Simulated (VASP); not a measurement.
# Pb4SBr6 (P1) in VASP: a series of runs, part 2 of 2

VASP 6.6.1. The steps go on from the part before.

**3. Single point, PBE+D3(BJ)**

File INCAR:

```
  ALGO = Normal
  EDIFF = 1E-6
  ENCUT = 520
  GGA = PE
  ISIF = 2
  ISMEAR = -1
  IVDW = 12
  LASPH = True
  LCHARG = False
  LREAL = Auto
  LWAVE = False
  NBANDS = 121
  NELM = 100
  PREC = Accurate
  SIGMA = 0.11
```

File KPOINTS:

```
k-points
0
Gamma
  1 1 1
```

File POSCAR:

```
Pb4SBr6
1.0
    9.0525840000      0.0000000000      0.0000000000
    2.2557620000     10.0758590000      0.0000000000
    2.2475800000      4.4594250000      9.0984030000
Pb S Br
8 2 12
Direct
   -0.0306699846      0.9669950882      0.0719137194
    0.3906163251      0.0600590657      0.4789302035
    0.2244371857      0.5851254889      0.4298666480
    0.1367287526      0.4938245108      0.9936469070
    0.5128847046      0.9134289417      0.0660665394
    0.8640674621      0.0140842232      0.4640484709
    0.7298097480      0.5921952192      0.4881625929
    0.6404573635      0.5140548733      0.9818206558
   -0.0473631034      0.6586340325      0.2512199119
    0.4922972385      0.6570903268      0.3035257946
    0.3120240608      0.8450310503      0.8979378029
    0.2421906620      0.0924296101      0.2072671435
    0.4555329965      0.4667311968      0.7960627816
    0.0496686845      0.1174698612      0.5815526087
    0.3753595153      0.4387067437      0.1976830439
    0.1087850007      0.7697773304      0.5632636848
    0.8515761416      0.8754220112      0.9070163192
    0.6400166482      0.0805845847      0.1872306601
    0.9918377287      0.4546142653      0.7650023856
    0.5901505988      0.1809229899      0.5775958704
    0.8379085016      0.3532603853      0.2038599521
    0.6484786825      0.8032555159      0.6175259548
```

Potentials or basis: VASP PAW PBE potentials, release 64 (Pb_d, S, Br).

On the command line:

```bash
$ cat potpaw_PBE.64/Pb_d/POTCAR potpaw_PBE.64/S/POTCAR potpaw_PBE.64/Br/POTCAR > POTCAR
$ mpirun -np 1 vasp_gam > vasp.out
```

OUTCAR:

```text
EDIFF = 1E-6
   ENCUT = 520
   GGA = PE
   ISIF = 2
   ISMEAR = -1
   IVDW = 12
   LASPH = True
   LREAL = Auto
   NELM = 100
   PREC = Accurate
 IVDW          = 12

 ion  position               nearest neighbor table
   1  0.969  0.967  0.072-  17 2.77   9 2.86  18 3.15
   2  0.391  0.060  0.479-  20 2.97  14 3.06  22 3.12  12 3.23  18 3.31
   3  0.224  0.585  0.430-  10 2.58  16 2.76   9 3.15  15 3.32
   4  0.137  0.494  0.994-  15 3.13  19 3.16  13 3.20  21 3.22
   5  0.513  0.913  0.066-  10 2.65  18 3.07  11 3.15  17 3.19  12 3.25
   6  0.864  0.014  0.464-  14 2.89  22 2.89  16 2.91  20 3.04  21 3.27
   7  0.730  0.592  0.488-   9 2.73  22 2.95  10 2.95
   8  0.640  0.514  0.982-  21 2.86  15 2.87  13 3.06
   9  0.953  0.659  0.251-   7 2.73   1 2.86   3 3.15
  10  0.492  0.657  0.304-   3 2.58   5 2.65   7 2.95
  11  0.312  0.845  0.898-   5 3.15
  12  0.242  0.092  0.207-   2 3.23   5 3.25
  13  0.456  0.467  0.796-   8 3.06   4 3.20
  14  0.050  0.117  0.582-   6 2.89   2 3.06
  15  0.375  0.439  0.198-   8 2.87   4 3.13   3 3.32
  16  0.109  0.770  0.563-   3 2.76   6 2.91
  17  0.852  0.875  0.907-   1 2.77   5 3.19
  18  0.640  0.081  0.187-   5 3.07   1 3.15   2 3.31
[... 217 lines left out ...]
  band No.  band energies     occupation
      1     -15.9617      2.00000
      2     -15.9469      2.00000
      3     -15.9181      2.00000
      4     -15.8709      2.00000
      5     -15.8595      2.00000
      6     -15.7545      2.00000
[... 108 lines left out ...]
    115       4.5465      0.00000
    116       4.6305      0.00000
 [bands above 116 left out]

------------------------ aborting loop because EDIFF is reached ----------------------------------------

 Edisp (eV)   -5.37272

 E8    (eV) :    -2.3998

  FORCE on cell =-STRESS in cart. coord.  units (eV):
  Direction    XX          YY          ZZ          XY          YZ          ZX
  --------------------------------------------------------------------------------------
  -------------------------------------------------------------------------------------
  Total      -7.10556    -5.61659    -9.45284     2.35889    -2.27837    -1.76260
  in kB     -13.71794   -10.84334   -18.24959     4.55407    -4.39861    -3.40287
  external pressure =      -14.27 kB  Pullay stress =        0.00 kB

 VOLUME and BASIS-vectors are now :
 -----------------------------------------------------------------------------
  energy-cutoff  :      520.00
  volume of cell :      829.89
      direct lattice vectors                 reciprocal lattice vectors
     9.052584000  0.000000000  0.000000000     0.110465697 -0.024730827 -0.015166972
     2.255762000 10.075859000  0.000000000     0.000000000  0.099247121 -0.048644261
     2.247580000  4.459425000  9.098403000     0.000000000  0.000000000  0.109909398

 POSITION                                       TOTAL-FORCE (eV/Angst)
 -----------------------------------------------------------------------------------
     11.11788     10.06400      0.65430         0.029297     -0.654887      0.415475
      4.74800      2.74090      4.35750        -0.443339      0.225009      0.076632
      4.31780      7.81260      3.91110        -1.070918     -0.762801      0.077878
      4.58500      9.40680      9.04060         0.043801     -0.213254     -0.036457
      6.85190      9.49820      0.60110        -0.323339      0.127631     -0.152278
      8.89680      2.21130      4.22210         0.392378      0.701626     -0.414326
[... 14 lines left out ...]
      8.84030      4.46850      1.85480         0.438919      0.023985     -0.264756
      9.07030     10.84730      5.61850        -0.215556     -0.219085      0.152689
 -----------------------------------------------------------------------------------
    total drift:                                0.008111     -0.004638      0.012863

  FREE ENERGIE OF THE ION-ELECTRON SYSTEM (eV)
  ---------------------------------------------------
  free  energy   TOTEN  =       -76.7272668111 eV

  energy  without entropy=      -76.7257983712  energy(sigma->0) =      -76.72653259
```

OSZICAR:

```text
N       E                     dE             d eps       ncg     rms          rms(c)
DAV:   1     0.290161586253E+04    0.29016E+04   -0.98340E+04   242   0.179E+03
DAV:   2     0.514145585531E+03   -0.23875E+04   -0.23191E+04   258   0.471E+02
DAV:   3    -0.201017572550E+02   -0.53425E+03   -0.50689E+03   323   0.245E+02
DAV:   4    -0.756545271470E+02   -0.55553E+02   -0.54831E+02   308   0.757E+01
DAV:   5    -0.772251037368E+02   -0.15706E+01   -0.15585E+01   284   0.136E+01    0.124E+01
DAV:   6    -0.716227700539E+02    0.56023E+01   -0.94513E+00   348   0.162E+01    0.745E+00
DAV:   7    -0.713627100075E+02    0.26006E+00   -0.57313E+00   364   0.694E+00    0.362E+00
DAV:   8    -0.713739254162E+02   -0.11215E-01   -0.11035E+00   340   0.400E+00    0.128E+00
DAV:   9    -0.713466382026E+02    0.27287E-01   -0.18846E-01   324   0.150E+00    0.553E-01
DAV:  10    -0.713517212303E+02   -0.50830E-02   -0.31203E-02   316   0.594E-01    0.290E-01
DAV:  11    -0.713538978405E+02   -0.21766E-02   -0.61260E-03   324   0.230E-01    0.160E-01
DAV:  12    -0.713543735080E+02   -0.47567E-03   -0.14671E-03   348   0.113E-01    0.755E-02
DAV:  13    -0.713545262888E+02   -0.15278E-03   -0.34390E-04   268   0.636E-02    0.245E-02
DAV:  14    -0.713545393558E+02   -0.13067E-04   -0.48804E-05   324   0.213E-02    0.104E-02
DAV:  15    -0.713545436531E+02   -0.42973E-05   -0.73835E-06   212   0.937E-03    0.485E-03
DAV:  16    -0.713545446557E+02   -0.10026E-05   -0.17291E-06   188   0.494E-03    0.219E-03
DAV:  17    -0.713545448957E+02   -0.24004E-06   -0.65331E-07   156   0.389E-03
   1 F= -.76727267E+02 E0= -.76726533E+02  d E =-.146844E-02
```

It took 2.1 min on 1 thread of Intel Xeon 6975P-C (Granite Rapids), shared host; peak memory 0.81 GiB.

What came out:

| Property | Result |
| --- | --- |
| Free energy | -76.7273 eV |
| Pressure | -1.4 GPa |
| Largest force | 1.603 eV/Å |
| Dispersion energy per atom | -0.244 eV |

Forces in eV/Å, atoms in the order of the input:
```
Pb   0.029 -0.655  0.415
Pb  -0.443  0.225  0.077
Pb  -1.071 -0.763  0.078
Pb   0.044 -0.213 -0.036
Pb  -0.323  0.128 -0.152
Pb   0.392  0.702 -0.414
Pb  -0.360 -0.659 -0.603
Pb  -0.294  0.046 -0.249
S    0.733  1.094  0.479
S    1.506  0.545 -0.057
Br  -0.125  0.019  0.231
Br  -0.347  0.012 -0.339
Br  -0.165  0.035  0.481
Br   0.330  0.299 -0.219
Br  -0.468 -0.567 -0.068
Br   0.573  0.770 -0.082
Br  -0.382 -0.243 -0.273
Br   0.508 -0.122  0.041
Br  -0.377 -0.395  0.916
Br   0.017 -0.062 -0.115
Br   0.439  0.024 -0.265
Br  -0.216 -0.219  0.153
```

Caveat: the k points lie up to 0.72 Å⁻¹ apart; the atoms stand as in a frame of molecular dynamics; spin-orbit coupling is left out, which moves the levels of the heavy elements; forces of over 1 eV/Å act on the atoms, so gaps and moduli don't describe the material at rest.

**4. Single point, PBE+D3(BJ)**

File INCAR:

```
PREC = Accurate
ENCUT = 520
EDIFF = 1E-6
ISMEAR = -1
SIGMA = 0.11
LREAL = Auto
LASPH = True
NELM = 100
ALGO = Normal
ISIF = 2
LWAVE = False
LCHARG = False
GGA = PE
IVDW = 12
NBANDS = 121
```

File KPOINTS:

```
Automatic mesh
0
Gamma
  1 1 1
```

File POSCAR:

```
Pb4SBr6
1.0
    9.0525840000      0.0000000000      0.0000000000
    2.2557620000     10.0758590000      0.0000000000
    2.2475800000      4.4594250000      9.0984030000
Pb S Br
8 2 12
Direct
   -0.0502374723      0.9717853338      0.0670777058
    0.3758697113      0.0769488285      0.4864919701
    0.2155771564      0.5562508051      0.4366920217
    0.1407713190      0.4664129759      0.9959330225
    0.5337478655      0.8910752497      0.0740569526
    0.8766055199      0.0516524589      0.4315482618
    0.7289850665      0.5600453816      0.5256197159
    0.6255992894      0.5295800816      0.9621029097
   -0.0620428943      0.7383755334      0.3488414395
    0.4905724955      0.6820355243      0.3463464962
    0.2717396852      0.8206125554      0.9114456680
    0.2411622956      0.1263697249      0.1925173022
    0.4394393083      0.4798206070      0.8076142593
    0.0557139892      0.1977969145      0.5260153897
    0.3820325573      0.3975831452      0.1965070134
    0.1629323128      0.8125364859      0.5291258257
    0.8239201286      0.8565603427      0.8892219876
    0.6731360822      0.0590663954      0.1965399862
    1.0244682254      0.3792691518      0.7614742939
    0.5818089114      0.2179976654      0.5782553268
    0.8696680328      0.3692928226      0.1926162207
    0.6396155656      0.8127509169      0.6512131854
```

On the command line:

```bash
$ cat potpaw_PBE.64/Pb_d/POTCAR potpaw_PBE.64/S/POTCAR potpaw_PBE.64/Br/POTCAR > POTCAR
$ mpirun -np 1 vasp_gam > vasp.out
```

It took 2.2 min on 1 thread of Intel Xeon 6975P-C (Granite Rapids), shared host; peak memory 0.8 GiB.

The run converged. Its results:

- Free energy: -76.9867 eV
- Pressure: -1.9 GPa
- Largest force: 1.356 eV/Å
- Dispersion energy per atom: -0.243 eV

Forces on the atoms (eV/Å):
```
Pb   0.853 -1.003 -0.323
Pb  -0.276 -0.216  0.198
Pb  -0.025  0.602  0.167
Pb   0.246 -0.264 -0.208
Pb  -0.798  0.179  0.195
Pb   0.381 -0.236  0.494
Pb  -0.558  0.284 -0.440
Pb  -0.199  0.254  0.001
S    0.163 -0.271 -0.511
S    0.652 -0.230 -0.217
Br   0.273  0.065  0.396
Br  -0.501 -0.253 -0.524
Br   0.250 -0.501 -0.365
Br   0.055  0.052  0.120
Br   0.165  0.614  0.228
Br  -0.014  0.168  0.363
Br   0.451  0.209  0.577
Br  -0.643  0.662  0.058
Br  -0.008  0.401  0.375
Br   0.017 -0.374 -0.252
Br  -0.551  0.197  0.054
Br   0.067 -0.339 -0.386
```

Stress tensor (GPa, compression positive):
```
-1.19 -0.23 -0.47
-0.23 -2.34  0.50
-0.47  0.50 -2.08
```

Levels at points of the mesh, in eV from the Fermi level:
```csv
k point,band 101,band 102,band 103,band 104,band 105,band 106,band 107,band 108
"(0.00, 0.00, 0.00)",-1.37,-1.28,-1.03,-0.84,0.83,1.11,1.38,1.48
```

Caveat: the k points lie up to 0.72 Å⁻¹ apart; the atoms stand as in a frame of molecular dynamics; spin-orbit coupling is left out, which moves the levels of the heavy elements; forces of over 1 eV/Å act on the atoms, so gaps and moduli don't describe the material at rest.

**5. Molecular dynamics, PBE+D3(BJ)**

File INCAR:

```
SYSTEM = Pb4SBr6
  ALGO = Normal
  EDIFF = 1E-5
  ENCUT = 520
  GGA = PE
  IBRION = 0
  ISIF = 2
  ISMEAR = -1
  ISYM = 0
  IVDW = 12
  LASPH = .TRUE.
  LCHARG = .FALSE.
  LREAL = Auto
  LWAVE = .FALSE.
  MDALGO = 2
  NBANDS = 121
  NELM = 100
  NELMIN = 4
  NSW = 40
  POTIM = 2.0
  PREC = Accurate
  RANDOM_SEED = 722928 0 0
  SIGMA = 0.11
  SMASS = 0
  TEBEG = 780.0
  TEEND = 780.0
```

File KPOINTS:

```
k-points
0
G
  1 1 1
  0 0 0
```

File POSCAR:

```
Pb4SBr6
1.0
    9.0525840000      0.0000000000      0.0000000000
    2.2557620000     10.0758590000      0.0000000000
    2.2475800000      4.4594250000      9.0984030000
Pb S Br
8 2 12
Direct
   -0.0021696500      0.9598680200      0.0375927200
    0.3744736600      0.0411856900      0.4752796900
    0.2644805600      0.5611970500      0.4625711900
    0.1362414600      0.5372134800      0.9727965200
    0.4882478700      0.9957007500      0.0136836100
    0.8873867400      0.0209379300      0.4749997000
    0.7286942200      0.5530026400      0.4189286900
    0.6266627400      0.5265782100      0.9892530900
    0.0082677400      0.7505220800      0.3223283900
    0.5278236600      0.7413393700      0.2567406800
    0.3179334500      0.8120673400      0.9247489700
    0.1838846700      0.1041625700      0.1679804000
    0.4256633600      0.3842057500      0.8851582600
    0.0703768300      0.1729579400      0.6096513500
    0.3104208200      0.3741733900      0.2467446900
    0.2027423800      0.7739031500      0.6091955200
    0.7566186000      0.7852581300      0.8931442400
    0.7187706500      0.0879309600      0.1949884900
    0.9117253400      0.4194716000      0.8255343300
    0.5608461600      0.1861113700      0.5789226500
    0.8894924900      0.3932693700      0.2822752700
    0.6259731200      0.7690321100      0.6093498600
```

On the command line:

```bash
$ cat potpaw_PBE.64/Pb_d/POTCAR potpaw_PBE.64/S/POTCAR potpaw_PBE.64/Br/POTCAR > POTCAR
$ mpirun -np 1 vasp_gam > vasp.out
```

Run time: 32 min. Hardware: 1 thread of Intel Xeon 6975P-C (Granite Rapids), shared host; peak memory 1.1 GiB.

It converged, with:

```yaml
Dispersion_energy_per_atom: -0.249 eV
```

Step by step:
| step | potential energy change (eV) | largest force (eV/Å) | pressure (GPa) | volume (Å³) | temperature (K) |
| --- | --- | --- | --- | --- | --- |
| 1 | 0.0000 | 1.7753 | -3.17 | 829.89 | 782 |
| 2 | -0.0191 | 1.7538 | -3.22 | 829.89 | 787 |
| 3 | -0.0391 | 1.7323 | -3.27 | 829.89 | 794 |
| 4 | -0.0598 | 1.7064 | -3.31 | 829.89 | 801 |
| 5 | -0.0814 | 1.6766 | -3.34 | 829.89 | 808 |
| 6 | -0.1037 | 1.6489 | -3.38 | 829.89 | 814 |
| 7 | -0.1269 | 1.6244 | -3.42 | 829.89 | 820 |
| 8 | -0.1511 | 1.5911 | -3.45 | 829.89 | 825 |
| 9 | -0.1762 | 1.5616 | -3.49 | 829.89 | 829 |
| 10 | -0.2023 | 1.5261 | -3.52 | 829.89 | 833 |
| 11 | -0.2293 | 1.4940 | -3.55 | 829.89 | 835 |
| 12 | -0.2573 | 1.4571 | -3.58 | 829.89 | 836 |
| 13 | -0.2863 | 1.4232 | -3.60 | 829.89 | 836 |
| 14 | -0.3158 | 1.3887 | -3.64 | 829.89 | 834 |
| 15 | -0.3461 | 1.3521 | -3.66 | 829.89 | 832 |
| 16 | -0.3772 | 1.3182 | -3.69 | 829.89 | 828 |
| 17 | -0.4087 | 1.2868 | -3.71 | 829.89 | 824 |
| 18 | -0.4402 | 1.2600 | -3.74 | 829.89 | 818 |
| 19 | -0.4716 | 1.2320 | -3.76 | 829.89 | 812 |
| 20 | -0.5028 | 1.2050 | -3.78 | 829.89 | 805 |
| 21 | -0.5336 | 1.1827 | -3.80 | 829.89 | 797 |
| 22 | -0.5639 | 1.1681 | -3.82 | 829.89 | 789 |
| 23 | -0.5933 | 1.1537 | -3.84 | 829.89 | 780 |
| 24 | -0.6219 | 1.1384 | -3.85 | 829.89 | 771 |
| 25 | -0.6495 | 1.1209 | -3.86 | 829.89 | 763 |
| 26 | -0.6761 | 1.0988 | -3.87 | 829.89 | 754 |
| 27 | -0.7012 | 1.0776 | -3.87 | 829.89 | 746 |
| 28 | -0.7249 | 1.0535 | -3.87 | 829.89 | 739 |
| 29 | -0.7471 | 1.0288 | -3.87 | 829.89 | 732 |
| 30 | -0.7679 | 1.0046 | -3.86 | 829.89 | 725 |
| 31 | -0.7874 | 0.9820 | -3.85 | 829.89 | 720 |
| 32 | -0.8054 | 0.9577 | -3.84 | 829.89 | 715 |
| 33 | -0.8220 | 0.9708 | -3.83 | 829.89 | 712 |
| 34 | -0.8372 | 0.9837 | -3.81 | 829.89 | 709 |
| 35 | -0.8512 | 0.9976 | -3.78 | 829.89 | 708 |
| 36 | -0.8640 | 1.0091 | -3.76 | 829.89 | 708 |
| 37 | -0.8757 | 1.0184 | -3.73 | 829.89 | 709 |
| 38 | -0.8866 | 1.0259 | -3.70 | 829.89 | 711 |
| 39 | -0.8969 | 1.0306 | -3.66 | 829.89 | 715 |
| 40 | -0.9066 | 1.0335 | -3.63 | 829.89 | 720 |

Caveat: the k points lie up to 0.72 Å⁻¹ apart; spin-orbit coupling is left out, which moves the levels of the heavy elements.

**6. Overview**

| task | cell | pressure (GPa) | largest force (eV/Å) |
| --- | --- | --- | --- |
| single point | as given, atomic positions A | -1.0 | 1.85 |
| single point | as given, atomic positions B | -1.4 | 1.60 |
| single point | as given, atomic positions C | -1.9 | 1.36 |
| molecular dynamics | as given, atomic positions D | - | - |

Alike in all rows: level PBE+D3(BJ); potentials or basis VASP PAW PBE potentials, release 64 (Pb_d, S, Br); no spin polarisation; k mesh 1 × 1 × 1; cutoff (eV) 520; smearing fermi-dirac 0.11 eV.

Caveats: all runs use coarse meshes; spin-orbit coupling is left out, which moves the levels of the heavy elements; the atoms stand as in a frame of molecular dynamics (at least some runs); forces of over 1 eV/Å act on the atoms, so gaps and moduli don't describe the material at rest (at least some runs).

Total energies depend on the potentials used, so only differences within one code and one set of settings carry meaning.
